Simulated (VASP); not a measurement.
# Li3Zn (Fm-3m) in VASP: single point with PBEsol+D3(BJ)

Aim: the single point of Li3Zn with PBEsol+D3(BJ).

Everything below comes from runs of VASP 6.6.1. Logs are shortened: lines on timing, memory, paths and dates and some standing lists are left out, and cuts for length are marked.

### Step 1. The cell of the first run

It takes space group Fm-3m (No. 225, cubic). The conventional cell has a = 6.344 Å, b = 6.344 Å, c = 6.344 Å, α = 90.00°, β = 90.00°, γ = 90.00°. Within 3.6 Å of Li (site symmetry -43m) lie 10 Li at 2.75 to 3.17 Å and 4 Zn at 2.75 Å. Within 3.6 Å of Li (site symmetry m-3m) lie 8 Li at 2.75 Å and 6 Zn at 3.17 Å. Within 3.6 Å of Zn (site symmetry m-3m) lie 14 Li at 2.75 to 3.17 Å.

### Step 2. Single point, PBEsol+D3(BJ)

INCAR

```
SYSTEM = Li3Zn
PREC     = Accurate       ! precision mode
ENCUT    = 520            ! plane-wave cutoff, eV
EDIFF    = 1E-7           ! SCF threshold, eV
ISMEAR   = 1              ! smearing method
SIGMA    = 0.2            ! smearing width, eV
LREAL    = .False.        ! projectors in reciprocal space
LASPH    = .True.         ! aspherical terms in the spheres
NELM     = 80             ! most SCF steps
ALGO     = Normal         ! electronic algorithm
ISIF     = 2              ! what is computed and relaxed
LWAVE    = .False.        ! write WAVECAR
LCHARG   = .True.         ! write CHGCAR
GGA      = PS             ! functional
IVDW     = 12             ! dispersion correction
LELF     = .True.         ! ELF
LVHAR    = .True.       
NBANDS   = 18             ! bands
```

KPOINTS

```
regular mesh
0
Gamma
  8 8 8
  0 0 0
```

POSCAR

```
Li3Zn
1.0
    0.0000000000      3.1718611500      3.1718611500
    3.1718611500      0.0000000000      3.1718611500
    3.1718611500      3.1718611500      0.0000000000
Li Zn
3 1
Direct
    0.2500000000      0.2500000000      0.2500000000
    0.7500000000      0.7500000000      0.7500000000
    0.5000000000      0.5000000000      0.5000000000
    0.0000000000      0.0000000000      0.0000000000
```

Potentials or basis: VASP PAW PBE potentials, release 64 (Li_sv, Zn).

Started as:

```console
$ cat potpaw_PBE.64/Li_sv/POTCAR potpaw_PBE.64/Zn/POTCAR > POTCAR
$ mpirun -np 1 vasp_std > vasp.out
```

OUTCAR:

```text
SYSTEM = Li3Zn
   PREC = Accurate
   ENCUT = 520
   EDIFF = 1E-7
   ISMEAR = 1
   LREAL = .False.
   LASPH = .True.
   NELM = 80
   ISIF = 2
   GGA = PS
   IVDW = 12
 IVDW          = 12

 ion  position               nearest neighbor table
   1  0.250  0.250  0.250-   4 2.75   4 2.75   4 2.75   4 2.75
   2  0.750  0.750  0.750-   4 2.75   4 2.75   4 2.75   4 2.75
   3  0.500  0.500  0.500-
   4  0.000  0.000  0.000-   2 2.75   2 2.75   2 2.75   1 2.75   2 2.75   1 2.75   1 2.75   1 2.75

  LATTYP: Found a face centered cubic cell.
 ALAT       =     6.3437223000

  Lattice vectors:

 A1 = (   0.0000000000,   3.1718611500,   3.1718611500)
 A2 = (   3.1718611500,   0.0000000000,   3.1718611500)
 A3 = (   3.1718611500,   3.1718611500,   0.0000000000)

Analysis of symmetry for initial positions (statically):
=====================================================================
 Subroutine PRICEL returns:
 Original cell was already a primitive cell.

 Routine SETGRP: Setting up the symmetry group for a
 face centered cubic supercell.

 Subroutine GETGRP returns: Found 48 space group operations
 (whereof 48 operations were pure point group operations)
 out of a pool of 48 trial point group operations.

The static configuration has the point symmetry O_h .

Analysis of symmetry for dynamics (positions and initial velocities):
=====================================================================
 Subroutine PRICEL returns:
 Original cell was already a primitive cell.

 Routine SETGRP: Setting up the symmetry group for a
 face centered cubic supercell.

 Subroutine GETGRP returns: Found 48 space group operations
 (whereof 48 operations were pure point group operations)
 out of a pool of 48 trial point group operations.

The dynamic configuration has the point symmetry O_h .

 Subroutine INISYM returns: Found 48 space group operations
 (whereof 48 operations are pure point group operations),
 and found     1 'primitive' translations

----------------------------------------------------------------------------------------

                                     Primitive cell

  volume of cell :      63.8223

  direct lattice vectors                    reciprocal lattice vectors
     0.000000000  3.171861150  3.171861150    -0.157636156  0.157636156  0.157636156
     3.171861150  0.000000000  3.171861150     0.157636156 -0.157636156  0.157636156
     3.171861150  3.171861150  0.000000000     0.157636156  0.157636156 -0.157636156

  length of vectors
     4.485689056  4.485689056  4.485689056     0.273033832  0.273033832  0.273033832

  position of ions in fractional coordinates (direct lattice)
     0.250000000  0.250000000  0.250000000
     0.750000000  0.750000000  0.750000000
     0.500000000  0.500000000  0.500000000
     0.000000000  0.000000000  0.000000000

  ion indices of the primitive-cell ions
   primitive index   ion index
                 1           1
                 2           2
                 3           3
                 4           4

----------------------------------------------------------------------------------------

 KPOINTS: regular mesh

Automatic generation of k-mesh.
 Grid dimensions read from file:
 generate k-points for:    8    8    8

 Generating k-lattice:

  Cartesian coordinates                     Fractional coordinates (reciprocal lattice)
    -0.019704520  0.019704520  0.019704520     0.125000000  0.000000000  0.000000000
     0.019704520 -0.019704520  0.019704520     0.000000000  0.125000000  0.000000000
     0.019704520  0.019704520 -0.019704520     0.000000000  0.000000000  0.125000000

  Length of vectors
     0.034129229  0.034129229  0.034129229

  Shift w.r.t. Gamma in fractional coordinates (k-lattice)
     0.000000000  0.000000000  0.000000000

 Subroutine IBZKPT returns following result:
 ===========================================

 Found     29 irreducible k-points:

 Following reciprocal coordinates:
            Coordinates               Weight
  0.000000  0.000000  0.000000      1.000000
  0.125000  0.000000  0.000000      8.000000
  0.250000  0.000000  0.000000      8.000000
  0.375000  0.000000  0.000000      8.000000
  0.500000  0.000000  0.000000      4.000000
  0.125000  0.125000  0.000000      6.000000
[... 16 lines left out ...]
  0.500000  0.250000  0.125000     48.000000
 -0.375000  0.250000  0.125000     24.000000
 [... further k-points ...]
   k-points           NKPTS =     29   k-points in BZ     NKDIM =     29   number of bands    NBANDS=     18
   number of dos      NEDOS =    301   number of ions     NIONS =      4
   total plane-waves  NPLWV =  46656
   dimension x,y,z NGX =    36 NGY =   36 NGZ =   36
   dimension x,y,z NGXF=    72 NGYF=   72 NGZF=   72
   ions per type =               3   1
   NGX,Y,Z   is equivalent  to a cutoff of  13.34, 13.34, 13.34 a.u.
   NGXF,Y,Z  is equivalent  to a cutoff of  26.68, 26.68, 26.68 a.u.
 SYSTEM =  Li3Zn
   PREC   = accura    normal or accurate (medium, high low for compatibility)
   ISTART =      0    job   : 0-new  1-cont  2-samecut
   ICHARG =      2    charge: 1-file 2-atom 10-const
   ISPIN  =      1    spin polarized calculation?
   LNONCOLLINEAR =      F non collinear calculations
   LSORBIT =      F    spin-orbit coupling
   LASPH  =      T    aspherical Exc in radial PAW
   ENCUT  =  520.0 eV  38.22 Ry    6.18 a.u.   8.34  8.34  8.34*2*pi/ulx,y,z
   NELM   =     80;   NELMIN=  2; NELMDL= -5     # of ELM steps
   EDIFF  = 0.1E-06   stopping-criterion for ELM
   LREAL  =      F    real-space projection
   EDIFFG = 0.1E-05   stopping-criterion for IOM
   NSW    =      0    number of steps for IOM
   IBRION =     -1    ionic relax: 0-MD 1-quasi-New 2-CG
   NFREE  =      0    steps in history (QN), initial steepest desc. (CG)
   ISIF   =      2    stress and relaxation
   ISYM   =      2    0-nonsym 1-usesym 2-fastsym
   POTIM  = 0.5000    time-step for ionic-motion
   TEBEG  =    0.0;   TEEND  =   0.0 temperature during run
   PSTRESS=    0.0 pullay stress
   NELECT =      21.0000    total number of electrons
   NUPDOWN=      -1.0000    fix difference up-down
   EMIN   =  10.00;   EMAX   =-10.00  energy-range for DOS
   EFERMI =   0.00;   METHOD = LEGACY
   ISMEAR =     1;   SIGMA  =   0.20  broadening in eV -4-tet -1-fermi 0-gaus
   EFERMI_NEDOS =   21; number of points for ismear=-14 and -15
   IALGO  =     38    algorithm
   IMIX   =      4    mixing-type and parameters
     AMIX     =   0.40;   BMIX     =  1.00
     AMIX_MAG =   1.60;   BMIX_MAG =  1.00
  volume/ion in A,a.u.               =      15.96       107.67
  Fermi-wavevector in a.u.,A,eV,Ry     =   1.130205  2.135777 17.379573  1.277363
  Thomas-Fermi vector in A             =   2.266900
   LORBIT       =      0    0 simple, 1 ext, 2 COOP (PROOUT), +10 PAW based schemes
   GGA     = PS    functional components
   LHFCALC =     F    Hartree Fock is set to
   AEXX    =    0.0000 exact exchange contribution
   IVDW    =    12    specifies the selected vdW correction
   LEPSILON=     F    determine dielectric tensor
   LRPA    =     F    only Hartree local field effects (RPA)
 non-spin polarized calculation
 Methfessel and Paxton  Order N= 1 SIGMA  =   0.20
  energy-cutoff  :      520.00
  volume of cell :       63.82
 maximum number of plane-waves:      1759
 NGX is ok and might be reduce to    36
   NGX = 17   NGY = 17   NGZ = 17

 number of electron      20.9999976 magnetization

 Free energy of the ion-electron system (eV)
  ---------------------------------------------------
  ext. energy  EPLUGINS =         0.00000000
  ---------------------------------------------------
  free energy    TOTEN  =        -7.78225562 eV

  energy without entropy =       -7.77864222  energy(sigma->0) =       -7.78105116

 E-fermi :   1.4019     XC(G=0):  -8.6160

 val. band max:        1.3945991526   @ k =   0.3750   0.3750   0.0000
 cond. band min:       1.4302757345   @ k =   0.5000   0.3750   0.1250
 fundamental gap:      0.0356765819
 Fermi energy:         1.4019272004

 k-point     1 :       0.0000    0.0000    0.0000
  band No.  band energies     occupation
      1     -44.1714      2.00000
      2     -43.8399      2.00000
      3     -43.8290      2.00000
      4      -5.5359      2.00000
      5      -5.5359      2.00000
      6      -5.5359      2.00000
[... 10 lines left out ...]
     17       7.6180      0.00000
     18       7.6180      0.00000

 k-point     2 :       0.1250    0.0000    0.0000
  band No.  band energies     occupation
      1     -44.1710      2.00000
      2     -43.8397      2.00000
      3     -43.8293      2.00000
      4      -5.5334      2.00000
      5      -5.5315      2.00000
      6      -5.5315      2.00000
[... 10 lines left out ...]
     17       6.9314      0.00000
     18       7.7011      0.00000

 k-point     3 :       0.2500    0.0000    0.0000
  band No.  band energies     occupation
      1     -44.1702      2.00000
      2     -43.8388      2.00000
      3     -43.8307      2.00000
      4      -5.5288      2.00000
      5      -5.5242      2.00000
      6      -5.5242      2.00000
[... 10 lines left out ...]
     17       7.7448      0.00000
     18       8.2894      0.00000

 k-point     4 :       0.3750    0.0000    0.0000
  band No.  band energies     occupation
      1     -44.1694      2.00000
      2     -43.8373      2.00000
      3     -43.8328      2.00000
      4      -5.5256      2.00000
      5      -5.5231      2.00000
      6      -5.5231      2.00000
[... 10 lines left out ...]
     17       9.4920      0.00000
     18       9.4920      0.00000

 k-point     5 :       0.5000    0.0000    0.0000
  band No.  band energies     occupation
      1     -44.1691      2.00000
      2     -43.8355      2.00000
      3     -43.8348      2.00000
      4      -5.5246      2.00000
      5      -5.5242      2.00000
      6      -5.5242      2.00000
[... 10 lines left out ...]
     17      11.4286      0.00000
     18      11.4286      0.00000

 k-point     6 :       0.1250    0.1250    0.0000
  band No.  band energies     occupation
      1     -44.1709      2.00000
      2     -43.8397      2.00000
      3     -43.8294      2.00000
      4      -5.5358      2.00000
      5      -5.5277      2.00000
      6      -5.5277      2.00000
[... 307 lines left out ...]
 k-point    21 :       0.5000    0.5000    0.0000
  band No.  band energies     occupation
      1     -44.1685      2.00000
      2     -43.8377      2.00000
      3     -43.8332      2.00000
      4      -5.5352      2.00000
      5      -5.5345      2.00000
      6      -5.4736      2.00000
[... 10 lines left out ...]
     17      11.5480      0.00000
     18      11.5480      0.00000

 k-point    22 :       0.3750    0.2500    0.1250
  band No.  band energies     occupation
      1     -44.1696      2.00000
      2     -43.8383      2.00000
      3     -43.8316      2.00000
      4      -5.5279      2.00000
      5      -5.5160      2.00000
      6      -5.5062      2.00000
[... 10 lines left out ...]
     17       8.7643      0.00000
     18       9.8377      0.00000

 k-point    23 :       0.5000    0.2500    0.1250
  band No.  band energies     occupation
      1     -44.1690      2.00000
      2     -43.8371      2.00000
      3     -43.8334      2.00000
      4      -5.5216      2.00000
      5      -5.5172      2.00000
      6      -5.5006      2.00000
[... 10 lines left out ...]
     17       9.6854      0.00000
     18      11.0007      0.00000

 k-point    24 :      -0.3750    0.2500    0.1250
  band No.  band energies     occupation
      1     -44.1688      2.00000
      2     -43.8355      2.00000
      3     -43.8352      2.00000
      4      -5.5219      2.00000
      5      -5.5164      2.00000
      6      -5.4986      2.00000
[... 10 lines left out ...]
     17       9.6038      0.00000
     18       9.9919      0.00000

 [... further k-points ...]

------------------------ aborting loop because EDIFF is reached ----------------------------------------

 Edisp (eV)   -0.88054

 E8    (eV) :    -0.5659

  FORCE on cell =-STRESS in cart. coord.  units (eV):
  Direction    XX          YY          ZZ          XY          YZ          ZX
  --------------------------------------------------------------------------------------
  -------------------------------------------------------------------------------------
  Total      -0.95797    -0.95797    -0.95797     0.00000     0.00000     0.00000
  in kB     -24.04870   -24.04870   -24.04870     0.00000     0.00000     0.00000
  external pressure =      -24.05 kB  Pullay stress =        0.00 kB

 VOLUME and BASIS-vectors are now :
 -----------------------------------------------------------------------------
  energy-cutoff  :      520.00
  volume of cell :       63.82
      direct lattice vectors                 reciprocal lattice vectors
     0.000000000  3.171861150  3.171861150    -0.157636156  0.157636156  0.157636156
     3.171861150  0.000000000  3.171861150     0.157636156 -0.157636156  0.157636156
     3.171861150  3.171861150  0.000000000     0.157636156  0.157636156 -0.157636156

 POSITION                                       TOTAL-FORCE (eV/Angst)
 -----------------------------------------------------------------------------------
      1.58593      1.58593      1.58593        -0.000000     -0.000000     -0.000000
      4.75779      4.75779      4.75779         0.000000      0.000000     -0.000000
      3.17186      3.17186      3.17186         0.000000     -0.000000      0.000000
      0.00000      0.00000      0.00000         0.000000     -0.000000      0.000000
 -----------------------------------------------------------------------------------
    total drift:                               -0.000000      0.000000      0.000000

  FREE ENERGIE OF THE ION-ELECTRON SYSTEM (eV)
  ---------------------------------------------------
  free  energy   TOTEN  =        -8.6627927808 eV

  energy  without entropy=       -8.6591793811  energy(sigma->0) =       -8.66158831
```

It took 57 s on 1 thread of Intel Xeon 8259CL, shared host; peak memory 0.22 GiB.

What came out:

| Quantity | Value |
| --- | --- |
| Free energy | -8.6628 eV |
| Band gap on the k mesh | zero (an odd number of electrons rules out a gap without spin polarisation) |
| Dispersion energy per atom | -0.220 eV |

Caveat: the cutoff is under 1.25 times the usual one of these potentials, so pressure, stress and relaxed cells hold a basis-set (Pulay) error; the PAW data sets were made with another functional, which shifts forces and pressure a little.
